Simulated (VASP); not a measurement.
# Mg3CrTe4 (Pm-3m) in VASP: single point with r2SCAN

Aim: the single point of Mg3CrTe4 with r2SCAN.

All numbers are computed with VASP 6.6.1; they aren't measurements. Logs are shortened: lines on timing, memory, paths and dates and some standing lists are left out, and cuts for length are marked.

### 1 The cell of the first run

It takes space group Pm-3m (No. 221, cubic). The conventional cell has a = 5.190 Å, b = 5.190 Å, c = 5.190 Å, α = 90.00°, β = 90.00°, γ = 90.00°. Within 3.4 Å of Mg (site symmetry 4/mmm) lie 6 Te at 2.60 Å. Cr (site symmetry m-3m) has 6 Te at 2.60 Å within 3.4 Å. Te (site symmetry 4/mmm) has 4 Mg at 2.60 Å and 2 Cr at 2.60 Å within 3.4 Å. Within 3.4 Å of Te (site symmetry m-3m) lie 6 Mg at 2.60 Å.

### 2 Single point, r2SCAN, collinear spin, ferromagnetic start (O replaced by Te, lengths x 1.209, strained)

POSCAR

```
Mg3CrTe4
1.0
    5.1901428129      0.0000000000      0.0000000000
    0.0000000000      5.1901428129      0.0000000000
    0.0000000000      0.0000000000      5.1901428129
Mg Cr Te
3 1 4
Direct
    0.0000000000      0.5000000000      0.5000000000
    0.5000000000      0.0000000000      0.5000000000
    0.5000000000      0.5000000000      0.0000000000
    0.0000000000      0.0000000000      0.0000000000
    0.5000000000      0.0000000000      0.0000000000
    0.5000000000      0.5000000000      0.5000000000
    0.0000000000      0.0000000000      0.5000000000
    0.0000000000      0.5000000000      0.0000000000
```

INCAR.step1

```
ALGO = Normal
EDIFF = 1E-4
ENCUT = 520
GGA = PE
ISMEAR = 0
ISPIN = 2
LASPH = True
LCHARG = False
LMAXMIX = 4
LREAL = False
LWAVE = True
MAGMOM = 0 0 0 3 0 0 0 0
NBANDS = 35
NELM = 150
PREC = Accurate
SIGMA = 0.1
```

INCAR.step2

```
ALGO = Normal
EDIFF = 1E-6
ENCUT = 520
ISIF = 2
ISMEAR = 0
ISPIN = 2
ISTART = 1
LASPH = True
LCHARG = False
LMAXMIX = 4
LMIXTAU = True
LORBIT = 11
LREAL = False
LWAVE = False
MAGMOM = 0 0 0 3 0 0 0 0
METAGGA = R2SCAN
NBANDS = 35
NELM = 150
PREC = Accurate
SIGMA = 0.1
```

KPOINTS

```
k-points
0
Gamma
  4 4 4
```

Potentials or basis: VASP PAW PBE potentials, release 64 (Mg, Cr_pv, Te).

Command:

```sh
> cat potpaw_PBE.64/Mg/POTCAR potpaw_PBE.64/Cr_pv/POTCAR potpaw_PBE.64/Te/POTCAR > POTCAR
> cp INCAR.step1 INCAR
> mpirun -np 1 vasp_std > vasp.out
> cp INCAR.step2 INCAR
> mpirun -np 1 vasp_std > vasp.out
```

OUTCAR:

```text
EDIFF = 1E-6
   ENCUT = 520
   ISIF = 2
   ISMEAR = 0
   ISPIN = 2
   ISTART = 1
   LASPH = True
   LORBIT = 11
   LREAL = False
   METAGGA = R2SCAN
   NELM = 150
   PREC = Accurate

 ion  position               nearest neighbor table
   1  0.000  0.500  0.500-   6 2.60   7 2.60   8 2.60   8 2.60   7 2.60   6 2.60
   2  0.500  0.000  0.500-   5 2.60   6 2.60   7 2.60   5 2.60   6 2.60   7 2.60
   3  0.500  0.500  0.000-   5 2.60   6 2.60   8 2.60   6 2.60   5 2.60   8 2.60
   4  0.000  0.000  0.000-   5 2.60   7 2.60   8 2.60   7 2.60   8 2.60   5 2.60
   5  0.500  0.000  0.000-   2 2.60   3 2.60   4 2.60   2 2.60   3 2.60   4 2.60   6 3.67   6 3.67
                             7 3.67   7 3.67   6 3.67   8 3.67   6 3.67   8 3.67   7 3.67   8 3.67
   6  0.500  0.500  0.500-   1 2.60   2 2.60   3 2.60   3 2.60   2 2.60   1 2.60   5 3.67   5 3.67
                             8 3.67   7 3.67   5 3.67   7 3.67   5 3.67   8 3.67   7 3.67   8 3.67
   7  0.000  0.000  0.500-   1 2.60   2 2.60   4 2.60   4 2.60   1 2.60   2 2.60   5 3.67   5 3.67
                             8 3.67   6 3.67   6 3.67   8 3.67   8 3.67   8 3.67   5 3.67   6 3.67
   8  0.000  0.500  0.000-   1 2.60   3 2.60   4 2.60   1 2.60   4 2.60   3 2.60   5 3.67   6 3.67
                             7 3.67   6 3.67   5 3.67   7 3.67   7 3.67   7 3.67   5 3.67   6 3.67

  LATTYP: Found a simple cubic cell.
 ALAT       =     5.1901428129

  Lattice vectors:

 A1 = (   5.1901428129,   0.0000000000,   0.0000000000)
 A2 = (   0.0000000000,   5.1901428129,   0.0000000000)
 A3 = (   0.0000000000,   0.0000000000,   5.1901428129)

Analysis of symmetry for initial positions (statically):
=====================================================================
 Subroutine PRICEL returns:
 Original cell was already a primitive cell.

 Routine SETGRP: Setting up the symmetry group for a
 simple cubic supercell.

 Subroutine GETGRP returns: Found 48 space group operations
 (whereof 48 operations were pure point group operations)
 out of a pool of 48 trial point group operations.

The static configuration has the point symmetry O_h .

Analysis of symmetry for dynamics (positions and initial velocities):
=====================================================================
 Subroutine PRICEL returns:
 Original cell was already a primitive cell.

 Routine SETGRP: Setting up the symmetry group for a
 simple cubic supercell.

 Subroutine GETGRP returns: Found 48 space group operations
 (whereof 48 operations were pure point group operations)
 out of a pool of 48 trial point group operations.

The dynamic configuration has the point symmetry O_h .

Analysis of structural, dynamic, and magnetic symmetry:
=====================================================================
 Subroutine PRICEL returns:
 Original cell was already a primitive cell.

 Routine SETGRP: Setting up the symmetry group for a
 simple cubic supercell.

 Subroutine GETGRP returns: Found 48 space group operations
 (whereof 48 operations were pure point group operations)
 out of a pool of 48 trial point group operations.

The overall configuration has the point symmetry O_h .

 Subroutine INISYM returns: Found 48 space group operations
 (whereof 48 operations are pure point group operations),
 and found     1 'primitive' translations

----------------------------------------------------------------------------------------

                                     Primitive cell

  volume of cell :     139.8099

  direct lattice vectors                    reciprocal lattice vectors
     5.190142813  0.000000000  0.000000000     0.192672926  0.000000000  0.000000000
     0.000000000  5.190142813  0.000000000     0.000000000  0.192672926  0.000000000
     0.000000000  0.000000000  5.190142813     0.000000000  0.000000000  0.192672926

  length of vectors
     5.190142813  5.190142813  5.190142813     0.192672926  0.192672926  0.192672926

  position of ions in fractional coordinates (direct lattice)
     0.000000000  0.500000000  0.500000000
     0.500000000  0.000000000  0.500000000
     0.500000000  0.500000000  0.000000000
     0.000000000  0.000000000  0.000000000
     0.500000000  0.000000000  0.000000000
     0.500000000  0.500000000  0.500000000
     0.000000000  0.000000000  0.500000000
[... 56 lines left out ...]
   ions per type =               3   1   4
   NGX,Y,Z   is equivalent  to a cutoff of  12.81, 12.81, 12.81 a.u.
   NGXF,Y,Z  is equivalent  to a cutoff of  25.62, 25.62, 25.62 a.u.
 SYSTEM =  unknown system
   PREC   = accura    normal or accurate (medium, high low for compatibility)
   ISTART =      1    job   : 0-new  1-cont  2-samecut
   ICHARG =      0    charge: 1-file 2-atom 10-const
   ISPIN  =      2    spin polarized calculation?
   LNONCOLLINEAR =      F non collinear calculations
   LSORBIT =      F    spin-orbit coupling
   LASPH  =      T    aspherical Exc in radial PAW
   ENCUT  =  520.0 eV  38.22 Ry    6.18 a.u.   9.65  9.65  9.65*2*pi/ulx,y,z
   NELM   =    150;   NELMIN=  2; NELMDL=  0     # of ELM steps
   EDIFF  = 0.1E-05   stopping-criterion for ELM
   LREAL  =      F    real-space projection
   EDIFFG = 0.1E-04   stopping-criterion for IOM
   NSW    =      0    number of steps for IOM
   IBRION =     -1    ionic relax: 0-MD 1-quasi-New 2-CG
   NFREE  =      0    steps in history (QN), initial steepest desc. (CG)
   ISIF   =      2    stress and relaxation
   ISYM   =      2    0-nonsym 1-usesym 2-fastsym
   POTIM  = 0.5000    time-step for ionic-motion
   TEBEG  =    0.0;   TEEND  =   0.0 temperature during run
   PSTRESS=    0.0 pullay stress
   NELECT =      42.0000    total number of electrons
   NUPDOWN=      -1.0000    fix difference up-down
   EMIN   =  10.00;   EMAX   =-10.00  energy-range for DOS
   EFERMI =   0.00;   METHOD = LEGACY
   ISMEAR =     0;   SIGMA  =   0.10  broadening in eV -4-tet -1-fermi 0-gaus
   EFERMI_NEDOS =   21; number of points for ismear=-14 and -15
   IALGO  =     38    algorithm
   IMIX   =      4    mixing-type and parameters
     AMIX     =   0.40;   BMIX     =  1.00
     AMIX_MAG =   1.60;   BMIX_MAG =  1.00
  volume/ion in A,a.u.               =      17.48       117.94
  Fermi-wavevector in a.u.,A,eV,Ry     =   1.096424  2.071941 16.356190  1.202146
  Thomas-Fermi vector in A             =   2.232766
   LORBIT       =     11    0 simple, 1 ext, 2 COOP (PROOUT), +10 PAW based schemes
   METAGGA = R2SCAN    functional components
   LHFCALC =     F    Hartree Fock is set to
   AEXX    =    0.0000 exact exchange contribution
   IVDW    =     0    specifies the selected vdW correction
   LEPSILON=     F    determine dielectric tensor
   LRPA    =     F    only Hartree local field effects (RPA)
 spin polarized calculation
 Gauss-broadening in eV      SIGMA  =   0.10
  energy-cutoff  :      520.00
  volume of cell :      139.81
 maximum number of plane-waves:      3840
 NGX is ok and might be reduce to    40
   NGX = 19   NGY = 19   NGZ = 19

 number of electron      41.9999994 magnetization       3.5967918

 Free energy of the ion-electron system (eV)
  ---------------------------------------------------
  ext. energy  EPLUGINS =         0.00000000
  ---------------------------------------------------
  free energy    TOTEN  =      -129.19102756 eV

  energy without entropy =     -129.18444858  energy(sigma->0) =     -129.18773807

 E-fermi :  10.7969     XC(G=0): -11.5773

 val. band max:       10.7664036970   @ k =   0.0000   0.0000   0.0000
 cond. band min:      10.8266465644   @ k =   0.5000   0.2500   0.2500
 fundamental gap:      0.0602428674
 Fermi energy:        10.7968573144

 spin component 1

 k-point     1 :       0.0000    0.0000    0.0000
  band No.  band energies     occupation
      1     -35.8919      1.00000
      2     -35.8919      1.00000
      3     -35.8919      1.00000
      4      -5.2177      1.00000
      5      -2.0853      1.00000
      6      -2.0853      1.00000
[... 349 lines left out ...]
     32      14.6318      0.00000
     33      14.6365      0.00000
 Fermi energy:        10.7968573144

 spin component 2

 k-point     1 :       0.0000    0.0000    0.0000
  band No.  band energies     occupation
      1     -31.5357      1.00000
      2     -31.5357      1.00000
      3     -31.5357      1.00000
      4      -5.2096      1.00000
      5      -2.0785      1.00000
      6      -2.0785      1.00000
[... 349 lines left out ...]
     32      15.5161      0.00000
     33      15.5161      0.00000
 [bands above 33 left out]

------------------------ aborting loop because EDIFF is reached ----------------------------------------

  FORCE on cell =-STRESS in cart. coord.  units (eV):
  Direction    XX          YY          ZZ          XY          YZ          ZX
  --------------------------------------------------------------------------------------
  -------------------------------------------------------------------------------------
  Total       38.1656591     38.1656591     38.1656591     -0.0000000      0.0000000     -0.0000000
  in kB      437.3664086    437.3664086    437.3664086     -0.0000000      0.0000000     -0.0000000
  external PRESSURE =     437.3664086 kB  Pullay stress =       0.0000000 kB

 VOLUME and BASIS-vectors are now :
 -----------------------------------------------------------------------------
  energy-cutoff  :      520.00
  volume of cell :      139.81
      direct lattice vectors                 reciprocal lattice vectors
     5.190142813  0.000000000  0.000000000     0.192672926  0.000000000  0.000000000
     0.000000000  5.190142813  0.000000000     0.000000000  0.192672926  0.000000000
     0.000000000  0.000000000  5.190142813     0.000000000  0.000000000  0.192672926

 POSITION                                       TOTAL-FORCE (eV/Angst)
 -----------------------------------------------------------------------------------
      0.00000      2.59507      2.59507         0.000000      0.000000      0.000000
      2.59507      0.00000      2.59507         0.000000      0.000000      0.000000
      2.59507      2.59507      0.00000         0.000000      0.000000      0.000000
      0.00000      0.00000      0.00000         0.000000      0.000000      0.000000
      2.59507      0.00000      0.00000         0.000000      0.000000      0.000000
      2.59507      2.59507      2.59507         0.000000      0.000000      0.000000
      0.00000      0.00000      2.59507         0.000000      0.000000      0.000000
      0.00000      2.59507      0.00000         0.000000      0.000000      0.000000
 -----------------------------------------------------------------------------------
    total drift:                               -0.000000      0.000000      0.000000

  FREE ENERGIE OF THE ION-ELECTRON SYSTEM (eV)
  ---------------------------------------------------
  free  energy   TOTEN  =      -129.1910275559 eV

  energy  without entropy=     -129.1844485840  energy(sigma->0) =     -129.18773807

 total charge

# of ion       s       p       d       tot
------------------------------------------
    1        0.184   0.212   0.070   0.466
    2        0.184   0.212   0.070   0.466
    3        0.184   0.212   0.070   0.466
    4        0.358   6.256   4.354  10.968
    5        1.365   2.396   0.063   3.824
    6        1.366   2.460   0.045   3.871
    7        1.365   2.396   0.063   3.824
    8        1.365   2.396   0.063   3.824
--------------------------------------------------
tot          6.370  16.541   4.797  27.708

 magnetization (x)

# of ion       s       p       d       tot
------------------------------------------
    1        0.007   0.006   0.000   0.013
    2        0.007   0.006   0.000   0.013
    3        0.007   0.006   0.000   0.013
    4        0.066   0.034   3.308   3.407
    5        0.001  -0.042   0.012  -0.029
    6        0.001  -0.006   0.002  -0.003
    7        0.001  -0.042   0.012  -0.029
    8        0.001  -0.042   0.012  -0.029
--------------------------------------------------
tot          0.089  -0.080   3.348   3.356
```

Run time: 5 min. Hardware: 1 thread of AMD EPYC 7R13 (Zen 3), shared host; peak memory 0.33 GiB.

What came out:

```
Free energy                                           : -129.1910 eV
Pressure                                              : 43.7 GPa
Net moment                                            : 3.60 μB per cell
Site moments                                          : Mg +0.01; Cr +3.41; Te -0.03, -0.00 (each value once) μB
Valence electrons inside the program's atomic spheres : Mg 0.47; Cr 10.97; Te 3.82, 3.87 (each value once)
```

Levels at points of the mesh, in eV from the Fermi level:
Spin up:
```
           k point  band 19  band 20  band 21  band 22  band 23  band 24  band 25  band 26  band 27  band 28
(0.00, 0.00, 0.00)    -3.21    -1.82    -1.82    -0.90    -0.90    -0.90     0.35     0.35     0.56     1.54
(0.50, 0.00, 0.00)    -2.89    -2.89    -1.71    -1.71    -1.67    -0.52     1.48     2.00     2.70     2.74
(0.50, 0.50, 0.00)    -2.31    -2.15    -2.05    -2.05    -1.36     1.48     2.20     2.99     2.99     3.10
(0.50, 0.50, 0.50)    -2.31    -1.08    -1.08    -1.08     1.48     2.56     2.56     3.07     3.13     3.13
```
Spin down:
```csv
k point,band 16,band 17,band 18,band 19,band 20,band 21,band 22,band 23
"(0.00, 0.00, 0.00)",-4.01,-0.88,-0.88,-0.88,-0.45,-0.45,-0.45,-0.03
"(0.50, 0.00, 0.00)",-3.19,-3.19,-2.84,-2.84,-0.08,1.36,1.85,1.85
"(0.50, 0.50, 0.00)",-3.91,-2.33,-2.28,-2.28,1.35,1.61,1.84,1.84
"(0.50, 0.50, 0.50)",-2.41,-2.22,-2.22,-2.22,2.25,2.25,2.25,3.14
```

Caveat: the cell differs from its parent crystal (O replaced by Te, lengths x 1.209, strained); the cell stands under pressure; the PAW data sets were made with another functional, which shifts forces and pressure a little; spin-orbit coupling is left out, which moves the levels of the heavy elements; a cell with one magnetic atom can't hold antiferromagnetic order, which such compounds often take.
